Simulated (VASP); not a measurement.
# KCdF3 (Pm-3m) in VASP: notebook, part 2 of 2

VASP 6.6.1.

## 4. Single point, BLYP+D3(BJ)

This run uses another cell than the first one, of 17.38 Å³/atom, 1.052 times its volume.

File INCAR:

```
SYSTEM = KCdF3
PREC = Accurate
ENCUT = 520
EDIFF = 1E-7
ISMEAR = 0
SIGMA = 0.01
LREAL = .FALSE.
LASPH = .TRUE.
NELM = 100
ALGO = Normal
ISIF = 2
LWAVE = .FALSE.
LCHARG = .FALSE.
GGA = B5
ALDAX = 1.0
AGGAX = 1.0
AGGAC = 1.0
ALDAC = 0.0
IVDW = 12
VDW_S6 = 1.0
VDW_S8 = 2.6996
VDW_A1 = 0.4298
VDW_A2 = 4.2359
NBANDS = 29
```

File KPOINTS:

```
regular mesh
0
G
  4 4 4
  0 0 0
```

File POSCAR:

```
KCdF3
1.0
    4.4292097376      0.0000000000      0.0000000000
    0.0000000000      4.4292097376      0.0000000000
    0.0000000000      0.0000000000      4.4292097376
K Cd F
1 1 3
Direct
    0.0000000000      0.0000000000      0.0000000000
    0.5000000000      0.5000000000      0.5000000000
    0.0000000000      0.5000000000      0.5000000000
    0.5000000000      0.0000000000      0.5000000000
    0.5000000000      0.5000000000      0.0000000000
```

Potentials or basis: VASP PAW PBE potentials, release 64 (K_sv, Cd, F).

Started as:

```bash
$ cat potpaw_PBE.64/K_sv/POTCAR potpaw_PBE.64/Cd/POTCAR potpaw_PBE.64/F/POTCAR > POTCAR
$ mpirun -np 1 vasp_std > vasp.out
```

OUTCAR:

```text
SYSTEM = KCdF3
   PREC = Accurate
   ENCUT = 520
   EDIFF = 1E-7
   ISMEAR = 0
   LREAL = .FALSE.
   LASPH = .TRUE.
   NELM = 100
   ISIF = 2
   GGA = B5
   IVDW = 12
 IVDW          = 12

 ion  position               nearest neighbor table
   1  0.000  0.000  0.000-
   2  0.500  0.500  0.500-   3 2.21   4 2.21   5 2.21   5 2.21   4 2.21   3 2.21
   3  0.000  0.500  0.500-   2 2.21   2 2.21
   4  0.500  0.000  0.500-   2 2.21   2 2.21
   5  0.500  0.500  0.000-   2 2.21   2 2.21

  LATTYP: Found a simple cubic cell.
 ALAT       =     4.4292097376

  Lattice vectors:

 A1 = (   4.4292097376,   0.0000000000,   0.0000000000)
 A2 = (   0.0000000000,   4.4292097376,   0.0000000000)
 A3 = (   0.0000000000,   0.0000000000,   4.4292097376)

Analysis of symmetry for initial positions (statically):
=====================================================================
 Subroutine PRICEL returns:
 Original cell was already a primitive cell.

 Routine SETGRP: Setting up the symmetry group for a
 simple cubic supercell.

 Subroutine GETGRP returns: Found 48 space group operations
 (whereof 48 operations were pure point group operations)
 out of a pool of 48 trial point group operations.

The static configuration has the point symmetry O_h .

Analysis of symmetry for dynamics (positions and initial velocities):
=====================================================================
 Subroutine PRICEL returns:
 Original cell was already a primitive cell.

 Routine SETGRP: Setting up the symmetry group for a
 simple cubic supercell.

 Subroutine GETGRP returns: Found 48 space group operations
 (whereof 48 operations were pure point group operations)
 out of a pool of 48 trial point group operations.

The dynamic configuration has the point symmetry O_h .

 Subroutine INISYM returns: Found 48 space group operations
 (whereof 48 operations are pure point group operations),
 and found     1 'primitive' translations

----------------------------------------------------------------------------------------

                                     Primitive cell

  volume of cell :      86.8918

  direct lattice vectors                    reciprocal lattice vectors
     4.429209738  0.000000000  0.000000000     0.225773910  0.000000000  0.000000000
     0.000000000  4.429209738  0.000000000     0.000000000  0.225773910  0.000000000
     0.000000000  0.000000000  4.429209738     0.000000000  0.000000000  0.225773910

  length of vectors
     4.429209738  4.429209738  4.429209738     0.225773910  0.225773910  0.225773910

  position of ions in fractional coordinates (direct lattice)
     0.000000000  0.000000000  0.000000000
     0.500000000  0.500000000  0.500000000
     0.000000000  0.500000000  0.500000000
     0.500000000  0.000000000  0.500000000
     0.500000000  0.500000000  0.000000000

  ion indices of the primitive-cell ions
   primitive index   ion index
                 1           1
                 2           2
                 3           3
                 4           4
                 5           5

[... 23 lines left out ...]

 Found     10 irreducible k-points:

 Following reciprocal coordinates:
            Coordinates               Weight
  0.000000  0.000000  0.000000      1.000000
  0.250000  0.000000  0.000000      6.000000
  0.500000  0.000000  0.000000      3.000000
  0.250000  0.250000  0.000000     12.000000
  0.500000  0.250000  0.000000     12.000000
  0.500000  0.500000  0.000000      3.000000
  0.250000  0.250000  0.250000      8.000000
  0.500000  0.250000  0.250000     12.000000
  0.500000  0.500000  0.250000      6.000000
  0.500000  0.500000  0.500000      1.000000
   k-points           NKPTS =     10   k-points in BZ     NKDIM =     10   number of bands    NBANDS=     29
   number of dos      NEDOS =    301   number of ions     NIONS =      5
   total plane-waves  NPLWV =  46656
   dimension x,y,z NGX =    36 NGY =   36 NGZ =   36
   dimension x,y,z NGXF=    72 NGYF=   72 NGZF=   72
   ions per type =               1   1   3
   NGX,Y,Z   is equivalent  to a cutoff of  13.51, 13.51, 13.51 a.u.
   NGXF,Y,Z  is equivalent  to a cutoff of  27.02, 27.02, 27.02 a.u.
 SYSTEM =  KCdF3
   PREC   = accura    normal or accurate (medium, high low for compatibility)
   ISTART =      0    job   : 0-new  1-cont  2-samecut
   ICHARG =      2    charge: 1-file 2-atom 10-const
   ISPIN  =      1    spin polarized calculation?
   LNONCOLLINEAR =      F non collinear calculations
   LSORBIT =      F    spin-orbit coupling
   LASPH  =      T    aspherical Exc in radial PAW
   ENCUT  =  520.0 eV  38.22 Ry    6.18 a.u.   8.24  8.24  8.24*2*pi/ulx,y,z
   NELM   =    100;   NELMIN=  2; NELMDL= -5     # of ELM steps
   EDIFF  = 0.1E-06   stopping-criterion for ELM
   LREAL  =      F    real-space projection
   EDIFFG = 0.1E-05   stopping-criterion for IOM
   NSW    =      0    number of steps for IOM
   IBRION =     -1    ionic relax: 0-MD 1-quasi-New 2-CG
   NFREE  =      0    steps in history (QN), initial steepest desc. (CG)
   ISIF   =      2    stress and relaxation
   ISYM   =      2    0-nonsym 1-usesym 2-fastsym
   POTIM  = 0.5000    time-step for ionic-motion
   TEBEG  =    0.0;   TEEND  =   0.0 temperature during run
   PSTRESS=    0.0 pullay stress
   NELECT =      42.0000    total number of electrons
   NUPDOWN=      -1.0000    fix difference up-down
   EMIN   =  10.00;   EMAX   =-10.00  energy-range for DOS
   EFERMI =   0.00;   METHOD = LEGACY
   ISMEAR =     0;   SIGMA  =   0.01  broadening in eV -4-tet -1-fermi 0-gaus
   EFERMI_NEDOS =   21; number of points for ismear=-14 and -15
   IALGO  =     38    algorithm
   IMIX   =      4    mixing-type and parameters
     AMIX     =   0.40;   BMIX     =  1.00
     AMIX_MAG =   1.60;   BMIX_MAG =  1.00
  volume/ion in A,a.u.               =      17.38       117.27
  Fermi-wavevector in a.u.,A,eV,Ry     =   1.284789  2.427898 22.458889  1.650682
  Thomas-Fermi vector in A             =   2.416962
   LORBIT       =      0    0 simple, 1 ext, 2 COOP (PROOUT), +10 PAW based schemes
   GGA     = B5    functional components
   LHFCALC =     F    Hartree Fock is set to
   AEXX    =    0.0000 exact exchange contribution
   IVDW    =    12    specifies the selected vdW correction
   LEPSILON=     F    determine dielectric tensor
   LRPA    =     F    only Hartree local field effects (RPA)
 non-spin polarized calculation
 Gauss-broadening in eV      SIGMA  =   0.01
  energy-cutoff  :      520.00
  volume of cell :       86.89
 maximum number of plane-waves:      2360
 NGX is ok and might be reduce to    36
   NGX = 17   NGY = 17   NGZ = 17

 number of electron      41.9999975 magnetization

 Free energy of the ion-electron system (eV)
  ---------------------------------------------------
  ext. energy  EPLUGINS =         0.00000000
  ---------------------------------------------------
  free energy    TOTEN  =       -18.59008154 eV

  energy without entropy =      -18.59008154  energy(sigma->0) =      -18.59008154

 E-fermi :  -1.4854     XC(G=0):  -8.6499

 val. band max:       -1.5432792179   @ k =   0.5000   0.5000   0.5000
 cond. band min:       1.5636424874   @ k =   0.0000   0.0000   0.0000
 fundamental gap:      3.1069217053
 Fermi energy:        -1.4853954597

 k-point     1 :       0.0000    0.0000    0.0000
  band No.  band energies     occupation
      1     -29.0919      2.00000
      2     -22.1896      2.00000
      3     -21.9090      2.00000
      4     -21.9090      2.00000
      5     -12.6262      2.00000
      6     -12.6262      2.00000
[... 309 lines left out ...]
     28       9.9061      0.00000
     29       9.9061      0.00000

------------------------ aborting loop because EDIFF is reached ----------------------------------------

 Edisp (eV)   -1.61378

 E8    (eV) :    -1.1718

  FORCE on cell =-STRESS in cart. coord.  units (eV):
  Direction    XX          YY          ZZ          XY          YZ          ZX
  --------------------------------------------------------------------------------------
  -------------------------------------------------------------------------------------
  Total       0.25760     0.25760     0.25760    -0.00000    -0.00000     0.00000
  in kB       4.74991     4.74991     4.74991    -0.00000    -0.00000     0.00000
  external pressure =        4.75 kB  Pullay stress =        0.00 kB

 VOLUME and BASIS-vectors are now :
 -----------------------------------------------------------------------------
  energy-cutoff  :      520.00
  volume of cell :       86.89
      direct lattice vectors                 reciprocal lattice vectors
     4.429209738  0.000000000  0.000000000     0.225773910  0.000000000  0.000000000
     0.000000000  4.429209738  0.000000000     0.000000000  0.225773910  0.000000000
     0.000000000  0.000000000  4.429209738     0.000000000  0.000000000  0.225773910

 POSITION                                       TOTAL-FORCE (eV/Angst)
 -----------------------------------------------------------------------------------
      0.00000      0.00000      0.00000         0.000000      0.000000      0.000000
      2.21460      2.21460      2.21460         0.000000      0.000000      0.000000
      0.00000      2.21460      2.21460         0.000000      0.000000      0.000000
      2.21460      0.00000      2.21460         0.000000      0.000000      0.000000
      2.21460      2.21460      0.00000         0.000000      0.000000      0.000000
 -----------------------------------------------------------------------------------
    total drift:                                0.000000      0.000000      0.000000

  FREE ENERGIE OF THE ION-ELECTRON SYSTEM (eV)
  ---------------------------------------------------
  free  energy   TOTEN  =       -20.2038648432 eV

  energy  without entropy=      -20.2038648432  energy(sigma->0) =      -20.20386484
```

Run time: 31 s. Hardware: 1 thread of Intel Xeon Platinum 8559C (Emerald Rapids), shared host; peak memory 0.22 GiB.

Results:

| Property | Result |
| --- | --- |
| Free energy | -20.2039 eV |
| Pressure | 0.5 GPa |
| Band gap on the k mesh | 3.11 eV, indirect (least direct gap 4.71 eV) |
| Dispersion energy per atom | -0.323 eV |

Caveat: the PAW data sets were made with another functional, which shifts forces and pressure a little. A k mesh can miss the band edges.

## 5. Relaxation of cell and atoms, PBEsol

This run uses another cell than the first one, of 16.83 Å³/atom, 1.019 times its volume.

File INCAR:

```
SYSTEM = KCdF3
ALGO = Normal
EDIFF = 1E-7
EDIFFG = -0.01
ENCUT = 600
GGA = PS
IBRION = 2
ISIF = 3
ISMEAR = 0
LASPH = .True.
LCHARG = .False.
LREAL = .False.
LWAVE = .False.
NELM = 80
NSW = 80
PREC = Accurate
SIGMA = 0.01
```

File KPOINTS:

```
k-points
0
Gamma
  4 4 4
  0 0 0
```

Edit POSCAR of step 4 so:

```diff
@@ -2,5 +2,5 @@
 1.0
-    4.4292097376      0.0000000000      0.0000000000
-    0.0000000000      4.4292097376      0.0000000000
-    0.0000000000      0.0000000000      4.4292097376
+    4.3820890000      0.0000000000      0.0000000000
+    0.0000000000      4.3820890000      0.0000000000
+    0.0000000000      0.0000000000      4.3820890000
 K Cd F
```

Started as:

```bash
$ cat potpaw_PBE.64/K_sv/POTCAR potpaw_PBE.64/Cd/POTCAR potpaw_PBE.64/F/POTCAR > POTCAR
$ mpirun -np 1 vasp_std > vasp.out
```

It took 28 s on 1 thread of Intel Xeon Platinum 8559C (Emerald Rapids), shared host; peak memory 0.22 GiB.

It converged, with:

- Free energy: -20.1645 eV
- Relaxed volume: 16.98 Å³/atom
- Relaxed cell: a = 4.395 Å, b = 4.395 Å, c = 4.395 Å, α = 90.00°, β = 90.00°, γ = 90.00°
- Space group after relaxing (to 0.05 Å): Pm-3m (No. 221)
- Energy gained by relaxing: 0.3 meV/atom
- Ionic steps: 2
- Pressure after relaxing: 0.0 GPa
- Band gap on the k mesh: 2.93 eV, indirect (least direct gap 4.66 eV)

Step by step:
```csv
step,energy change (eV),largest force (eV/Å),pressure (GPa),volume (Å³)
1,0.0000,0.0000,0.59,84.15
2,-0.0014,0.0000,0.02,84.90
```

Final structure:
```xyz
5
Lattice="4.3951 0.0000 0.0000 0.0000 4.3951 0.0000 0.0000 0.0000 4.3951" Properties=species:S:1:pos:R:3 pbc="T T T"
K     0.0000    0.0000    0.0000
Cd    2.1975    2.1975    2.1975
F     0.0000    2.1975    2.1975
F     2.1975    0.0000    2.1975
F     2.1975    2.1975    0.0000
```

Levels at points of the mesh, in eV from the valence-band top:
| k point | band 19 | band 20 | band 21 | band 22 | band 23 | band 24 |
| --- | --- | --- | --- | --- | --- | --- |
| (0.00, 0.00, 0.00) | -1.72 | -1.72 | -1.72 | 2.93 | 8.21 | 8.21 |
| (0.50, 0.00, 0.00) | -1.74 | -1.59 | -1.59 | 5.47 | 6.85 | 8.93 |
| (0.50, 0.50, 0.00) | -1.64 | -1.39 | 0.00 | 6.85 | 8.53 | 8.53 |
| (0.50, 0.50, 0.50) | -1.38 | 0.00 | 0.00 | 7.64 | 7.64 | 7.64 |

Caveat: the PAW data sets were made with another functional, which shifts forces and pressure a little. A k mesh can miss the band edges.

## 6. Summary

```csv
task,level,cell,cutoff (eV),gap on the mesh (eV),pressure (GPa)
single point,PBEsol+D3(BJ),"a = 4.355 Å, 5 atoms",520,2.94,0.6
single point,PBEsol,"a = 4.385 Å, 5 atoms",520,2.93,0.5
single point,BLYP+D3(BJ),"a = 4.429 Å, 5 atoms",520,3.11,0.5
relaxation of cell and atoms,PBEsol,"relaxed from a = 4.382 Å, 5 atoms",600,2.93,0.0
```

Alike in all rows: potentials or basis VASP PAW PBE potentials, release 64 (K_sv, Cd, F); no spin polarisation; k mesh 4 × 4 × 4; smearing gaussian 0.01 eV.

Caveats: the PAW data sets were made with another functional, which shifts forces and pressure a little.

Total energies depend on the potentials used, so only differences within one code and one set of settings carry meaning.
